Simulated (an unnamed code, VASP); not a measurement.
# Cu2O (Cuprite) in two plane-wave programs

One calculation is typed for both programs; each brings its own data sets. How far apart do they land? The cell is taken from a series of runs on this material, whose earlier steps may have relaxed, scaled, displaced or heated it; both programs get it as it stands.

Calculated with the unnamed code; plane waves, with VASP 6.6.1 beside it; LDA.

## 1. Starting point

The structure is cubic, space group Pn-3m (No. 224). The conventional cell has a = 4.192 Å, b = 4.192 Å, c = 4.192 Å, α = 90.00°, β = 90.00°, γ = 90.00°. Nearest to O lie 4 Cu at 1.82 Å. Nearest to Cu lie 2 O at 1.82 Å. Farther neighbours and most contacts between anions are not listed.

Coordinates:

```cif
data_structure
_symmetry_space_group_name_H-M 'Pn-3m:1'
_symmetry_Int_Tables_number 224
_cell_length_a 4.1924
_cell_length_b 4.1924
_cell_length_c 4.1924
_cell_angle_alpha 90.000
_cell_angle_beta 90.000
_cell_angle_gamma 90.000
_cell_volume 73.69
loop_
_atom_site_label
_atom_site_type_symbol
_atom_site_symmetry_multiplicity
_atom_site_Wyckoff_symbol
_atom_site_fract_x
_atom_site_fract_y
_atom_site_fract_z
_atom_site_occupancy
O1 O 2 a 0.00000 0.00000 0.00000 1
Cu1 Cu 4 b 0.25000 0.25000 0.25000 1
```

## 2. VASP: zone-centre phonons, LDA

Second derivatives magnify differences that forces hide, and they need a tight electronic threshold.

Lines of VASP's logs that name or quote its potential files are left out.

Input file INCAR:

```
SYSTEM = Cu2O
PREC = Accurate
ENCUT = 600
EDIFF = 1E-08
NELM = 120
ISMEAR = 0
SIGMA = 0.01
LREAL = .FALSE.
ALGO = Normal
GGA = CA
NBANDS = 34
LASPH = .TRUE.
LORBIT = 11
LWAVE = .FALSE.
LCHARG = .FALSE.
ISIF = 2
IBRION = 8
LEPSILON = .TRUE.
GGA_COMPAT = .FALSE.
EFERMI = MIDGAP
KPAR = 2
```

Input file POSCAR:

```
Cu2O
1.0
    4.1923773003      0.0000000000      0.0000000000
    0.0000000000      4.1923773003      0.0000000000
    0.0000000000      0.0000000000      4.1923773003
O Cu
2 4
Direct
    0.0000000000      0.0000000000      0.0000000000
    0.5000000000      0.5000000000      0.5000000000
    0.2500000000      0.2500000000      0.2500000000
    0.2500000000      0.7500000000      0.7500000000
    0.7500000000      0.7500000000      0.2500000000
    0.7500000000      0.2500000000      0.7500000000
```

Input file KPOINTS:

```
Automatic mesh
0
Gamma
8 8 8
0 0 0
```

Potentials, in the order of the species: O and Cu (LDA family, release 64).

The run is started by

```bash
$ mpirun -np 2 vasp_std
```

Numbers of over 12 decimals in the logs are rounded to 6 here.

The program printed:

```text
[banner, memory and clock lines left out]
running    2 mpi-ranks, on    1 nodes
 distrk:  each k-point on    1 cores,    2 groups
 distr:  one band on    1 cores,    1 groups

 POSCAR found type information on POSCAR O Cu
 POSCAR found :  2 types and       6 ions
 LDA part: xc-table for (Slater(with rela. corr.)+CA(PZ))
 , standard interpolation
 POSCAR, INCAR and KPOINTS ok, starting setup
 FFT: planning ... GRIDC
 FFT: planning ... GRID_SOFT
 FFT: planning ... GRID
 WAVECAR not read
 entering main loop
       N       E                     dE             d eps       ncg     rms          rms(c)
DAV:   1     0.558660487034E+03    0.55866E+03   -0.27917E+04  2396   0.299E+03
DAV:   2     0.634088622604E+02   -0.49525E+03   -0.48063E+03  2382   0.510E+02
DAV:   3    -0.316367046695E+02   -0.95046E+02   -0.91513E+02  3326   0.247E+02
DAV:   4    -0.387475029265E+02   -0.71108E+01   -0.69787E+01  3580   0.732E+01
DAV:   5    -0.388475311256E+02   -0.10003E+00   -0.99769E-01  3416   0.108E+01    0.189E+01
DAV:   6    -0.360079286041E+02    0.28396E+01   -0.64546E+01  3216   0.159E+02    0.124E+01
DAV:   7    -0.325707573195E+02    0.34372E+01   -0.15774E+01  3100   0.997E+01    0.320E+00
DAV:   8    -0.326516445044E+02   -0.80887E-01   -0.19046E+00  3278   0.922E+00    0.162E+00
DAV:   9    -0.326085171414E+02    0.43127E-01   -0.90513E-02  3374   0.446E+00    0.681E-01
DAV:  10    -0.326015973210E+02    0.69198E-02   -0.44215E-02  3248   0.374E+00    0.273E-01
DAV:  11    -0.326001678841E+02    0.14294E-02   -0.76014E-03  3836   0.106E+00    0.619E-02
DAV:  12    -0.326001159123E+02    0.51972E-04   -0.83685E-04  3132   0.312E-01    0.225E-02
DAV:  13    -0.326001245674E+02   -0.86551E-05   -0.15255E-04  3138   0.185E-01    0.134E-02
DAV:  14    -0.326001215855E+02    0.29819E-05   -0.19965E-05  3192   0.101E-01    0.373E-03
DAV:  15    -0.326001214450E+02    0.14053E-06   -0.11949E-06  3726   0.151E-02    0.212E-03
DAV:  16    -0.326001213919E+02    0.53103E-07   -0.24745E-07  3112   0.382E-03    0.593E-04
DAV:  17    -0.326001213883E+02    0.35616E-08   -0.23805E-08  1710   0.170E-03
   1 F= -.32600121E+02 E0= -.32600121E+02  d E =0.000000E+00
 Linear response reoptimize wavefunctions to high precision
DAV:   1    -0.326001213891E+02   -0.74670E-09   -0.27526E-08  2814   0.140E-03
DAV:   2    -0.326001213892E+02   -0.13461E-09   -0.12008E-09  1330   0.350E-04
DAV:   3    -0.326001213893E+02   -0.65484E-10   -0.22768E-10  1298   0.156E-04
 Linear response G [H, r] |phi>, progress :
  Direction:   1
       N       E                     dE             d eps       ncg     rms
RMM:   1    -0.156840804621E+03   -0.15684E+03   -0.53368E+02  3298   0.442E+02
RMM:   2    -0.153188823769E+03    0.36520E+01   -0.22352E+01  2975   0.882E+01
RMM:   3    -0.158162913681E+03   -0.49741E+01   -0.20966E+01  3681   0.335E+01
RMM:   4    -0.158768499675E+03   -0.60559E+00   -0.16926E+00  3617   0.696E+00
RMM:   5    -0.158810760159E+03   -0.42260E-01   -0.19025E-01  3792   0.206E+00
RMM:   6    -0.158815751535E+03   -0.49914E-02   -0.23899E-02  3901   0.582E-01
RMM:   7    -0.158816746321E+03   -0.99479E-03   -0.40544E-03  3900   0.198E-01
RMM:   8    -0.158816869727E+03   -0.12341E-03   -0.66253E-04  3941   0.762E-02
RMM:   9    -0.158816897512E+03   -0.27785E-04   -0.19328E-04  3912   0.373E-02
RMM:  10    -0.158816903691E+03   -0.61789E-05   -0.10469E-04  3826   0.228E-02
RMM:  11    -0.158816905969E+03   -0.22779E-05   -0.10160E-04  3709   0.182E-02
RMM:  12    -0.158816908097E+03   -0.21279E-05   -0.11802E-04  3325   0.174E-02
RMM:  13    -0.158816907267E+03    0.82929E-06   -0.10887E-04  3143   0.172E-02
RMM:  14    -0.158816908230E+03   -0.96316E-06   -0.11819E-04  3120   0.176E-02
 Linear response G [H, r] |phi>, progress :
  Direction:   2
       N       E                     dE             d eps       ncg     rms
RMM:   1    -0.156757646671E+03   -0.15676E+03   -0.53061E+02  3389   0.442E+02
RMM:   2    -0.155706227181E+03    0.10514E+01   -0.20572E+01  2947   0.849E+01
RMM:   3    -0.160543647410E+03   -0.48374E+01   -0.20438E+01  3719   0.332E+01
RMM:   4    -0.161161603354E+03   -0.61796E+00   -0.15411E+00  3616   0.695E+00
RMM:   5    -0.161203431857E+03   -0.41829E-01   -0.18819E-01  3792   0.222E+00
RMM:   6    -0.161208348564E+03   -0.49167E-02   -0.23641E-02  3917   0.609E-01
RMM:   7    -0.161209353791E+03   -0.10052E-02   -0.40038E-03  3914   0.204E-01
RMM:   8    -0.161209499378E+03   -0.14559E-03   -0.92067E-04  3949   0.797E-02
RMM:   9    -0.161209516386E+03   -0.17008E-04   -0.27378E-04  3973   0.373E-02
RMM:  10    -0.161209537343E+03   -0.20957E-04   -0.32325E-04  3897   0.229E-02
RMM:  11    -0.161209520416E+03    0.16927E-04   -0.12338E-04  3821   0.169E-02
RMM:  12    -0.161209539848E+03   -0.19432E-04   -0.31158E-04  3480   0.162E-02
RMM:  13    -0.161209524340E+03    0.15508E-04   -0.15507E-04  3254   0.160E-02
RMM:  14    -0.161209526662E+03   -0.23218E-05   -0.17803E-04  3164   0.160E-02
[...]
RMM:   6    -0.234791580303E+01   -0.27561E-02   -0.12898E-04  3679   0.299E-01
RMM:   7    -0.234835468385E+01   -0.43888E-03   -0.52835E-04  3650   0.108E-01
RMM:   8    -0.234840668589E+01   -0.52002E-04   -0.65041E-05  3417   0.303E-02
RMM:   9    -0.234841128168E+01   -0.45958E-05   -0.83062E-06  3397   0.891E-03
[...]
RMM:   8    -0.185859656643E+01   -0.51004E-03   -0.36047E-04  8094   0.109E-01    0.811E-03
RMM:   9    -0.185858915351E+01    0.74129E-05   -0.33005E-05  8088   0.281E-02    0.217E-03
RMM:  10    -0.185852561892E+01    0.63535E-04   -0.30391E-06  8210   0.928E-03    0.119E-03
RMM:  11    -0.185852828525E+01   -0.26663E-05   -0.73954E-07  8325   0.307E-03    0.453E-04
RMM:  12    -0.185852279079E+01    0.54945E-05   -0.63538E-07  7900   0.163E-03    0.101E-04
RMM:  13    -0.185852859665E+01   -0.58059E-05   -0.59118E-07  8448   0.114E-03    0.391E-05
RMM:  14    -0.185852792946E+01    0.66719E-06   -0.67127E-07  7127   0.993E-04    0.241E-05
RMM:  15    -0.185852733420E+01    0.59526E-06   -0.65387E-07  5832   0.992E-04    0.701E-06
 change of polarisation eV/A/(eV/A) component  2 :    -0.382     3.614    -0.290
 dielectric tensor                  component  2 :    -0.938     9.875    -0.711
 Linear response to external field, progress :
  Direction:   3
       N       E                     dE             d eps       ncg     rms          rms(c)
RMM:   1    -0.813273119648E+00   -0.81327E+00   -0.42044E+00  5628   0.367E+01
RMM:   2    -0.165230818144E+01   -0.83904E+00    0.17269E+00  6289   0.740E+00    0.147E+00
RMM:   3    -0.177645646533E+01   -0.12415E+00    0.43774E-01  6475   0.385E+00    0.832E-01
RMM:   4    -0.184927545337E+01   -0.72819E-01   -0.24959E-02  7325   0.236E+00    0.963E-02
RMM:   5    -0.185446117392E+01   -0.51857E-02    0.21986E-03  7291   0.102E+00    0.657E-02
RMM:   6    -0.185652879284E+01   -0.20676E-02   -0.50093E-04  6948   0.496E-01    0.348E-02
RMM:   7    -0.185809287817E+01   -0.15641E-02   -0.42277E-04  6942   0.245E-01    0.112E-02
RMM:   8    -0.185859919426E+01   -0.50632E-03   -0.36535E-04  8106   0.110E-01    0.816E-03
RMM:   9    -0.185859534466E+01    0.38496E-05   -0.32844E-05  8079   0.283E-02    0.218E-03
RMM:  10    -0.185852999085E+01    0.65354E-04   -0.25618E-06  8201   0.942E-03    0.124E-03
RMM:  11    -0.185853286677E+01   -0.28759E-05   -0.45282E-07  8311   0.311E-03    0.473E-04
RMM:  12    -0.185852736084E+01    0.55059E-05   -0.38968E-07  7910   0.165E-03    0.105E-04
RMM:  13    -0.185853326612E+01   -0.59053E-05   -0.28177E-07  8455   0.114E-03    0.348E-05
RMM:  14    -0.185853270462E+01    0.56150E-06   -0.32347E-07  7227   0.989E-04    0.250E-05
RMM:  15    -0.185853208163E+01    0.62299E-06   -0.31442E-07  5765   0.979E-04    0.778E-06
 change of polarisation eV/A/(eV/A) component  3 :    -0.299    -0.372     3.614
 dielectric tensor                  component  3 :    -0.735    -0.914     9.875
 Linear response DOF=           2
 Linear response progress:
  Degree of freedom:   1/  2
       N       E                     dE             d eps       ncg     rms          rms(c)
RMM:   1    -0.382836310523E+00   -0.38284E+00    0.29811E-01 14952   0.523E+00
RMM:   2    -0.357433987903E+00    0.25402E-01   -0.26211E-02  8320   0.200E+00    0.146E-01
RMM:   3    -0.359635058311E+00   -0.22011E-02   -0.90586E-03 10388   0.609E-01    0.727E-02
RMM:   4    -0.360211162434E+00   -0.57610E-03   -0.10305E-03  8996   0.351E-01    0.841E-02
RMM:   5    -0.360868739710E+00   -0.65758E-03   -0.36447E-04  8986   0.204E-01    0.163E-02
RMM:   6    -0.360866252792E+00    0.24869E-05   -0.14884E-04 11409   0.633E-02    0.748E-03
RMM:   7    -0.360826781765E+00    0.39471E-04   -0.54022E-06 10378   0.156E-02    0.522E-03
RMM:   8    -0.360834449481E+00   -0.76677E-05   -0.10992E-06 11606   0.728E-03    0.914E-04
RMM:   9    -0.360831504904E+00    0.29446E-05   -0.25746E-07 10783   0.244E-03    0.392E-04
RMM:  10    -0.360827975682E+00    0.35292E-05   -0.22908E-08 11535   0.157E-03    0.123E-04
RMM:  11    -0.360827749861E+00    0.22582E-06   -0.70626E-08 10163   0.749E-04    0.984E-05
RMM:  12    -0.360828417090E+00   -0.66723E-06   -0.17420E-07 11800   0.618E-04    0.161E-05
RMM:  13    -0.360828637783E+00   -0.22069E-06   -0.10891E-07 12170   0.518E-04    0.237E-05
RMM:  14    -0.360828561161E+00    0.76622E-07   -0.12957E-07 12388   0.480E-04    0.553E-06
RMM:  15    -0.360828507839E+00    0.53322E-07   -0.12697E-07 12821   0.470E-04    0.685E-07
RMM:  16    -0.360828504967E+00    0.28718E-08   -0.14388E-07 12638   0.461E-04    0.394E-07
RMM:  17    -0.360828505722E+00   -0.75494E-09   -0.14410E-07 11481   0.460E-04    0.135E-07
RMM:  18    -0.360828504631E+00    0.10910E-08   -0.13641E-07  9653   0.460E-04    0.255E-08
 first order change of Fermi-energy   0.17304E-03
 force on displaced ion       1 direction 1 : -19.506  -0.000   0.000
 Born effective charge ion    1 direction 1 :  -1.707   0.000   0.000
 Linear response progress:
  Degree of freedom:   2/  2
       N       E                     dE             d eps       ncg     rms          rms(c)
RMM:   1    -0.249454790693E+00   -0.24945E+00   -0.34387E-01 15570   0.743E+00
RMM:   2    -0.243699430275E+00    0.57554E-02   -0.12458E-02 12819   0.143E+00    0.158E-01
RMM:   3    -0.244337124786E+00   -0.63769E-03   -0.38275E-03 15342   0.404E-01    0.101E-01
RMM:   4    -0.244611813988E+00   -0.27469E-03   -0.38987E-04 15287   0.142E-01    0.124E-02
RMM:   5    -0.244586349486E+00    0.25465E-04   -0.25943E-05 15764   0.304E-02    0.646E-03
RMM:   6    -0.244592979210E+00   -0.66297E-05   -0.42990E-06 13779   0.104E-02    0.285E-03
RMM:   7    -0.244591826280E+00    0.11529E-05   -0.12418E-06 13456   0.920E-03    0.140E-03
RMM:   8    -0.244589882794E+00    0.19435E-05   -0.46728E-07 14389   0.473E-03    0.403E-04
RMM:   9    -0.244586844778E+00    0.30380E-05   -0.48575E-07 16303   0.195E-03    0.236E-04
RMM:  10    -0.244585625385E+00    0.12194E-05   -0.13921E-07 14584   0.705E-04    0.120E-04
RMM:  11    -0.244585498704E+00    0.12668E-06   -0.34696E-07 15398   0.557E-04    0.474E-05
RMM:  12    -0.244585504095E+00   -0.53910E-08   -0.29114E-07 15432   0.460E-04    0.332E-05
RMM:  13    -0.244585465579E+00    0.38516E-07   -0.14182E-07 16691   0.391E-04    0.191E-05
RMM:  14    -0.244585407409E+00    0.58170E-07   -0.16218E-08 18164   0.389E-04    0.714E-06
RMM:  15    -0.244585463346E+00   -0.55937E-07   -0.12792E-07 17396   0.363E-04    0.143E-06
RMM:  16    -0.244585468040E+00   -0.46943E-08   -0.85968E-08 19379   0.355E-04    0.598E-07
 first order change of Fermi-energy   0.82065E-04
 force on displaced ion       3 direction 1 : -10.720  -9.086  -9.086
 Born effective charge ion    3 direction 1 :   0.850   0.364   0.364
 Born effective charges drift removed
 Linear response finished
```

(Continued in part 2 of 3.)

[Lines on the potential files, build, host, timing and source positions are cut from VASP's logs without a mark.]

[Logs are printed without paths, hosts, clocks, repeated set-up lines and the standing remarks that a program may print on its own settings, such as how far it seeks lower states.]

[Hosts, paths, dates, database ids (printed as entryN), source tags and the programs' standing remarks are cut or masked in the printed files.]

[VASP runs that did not converge can be left out without a line of their own.]
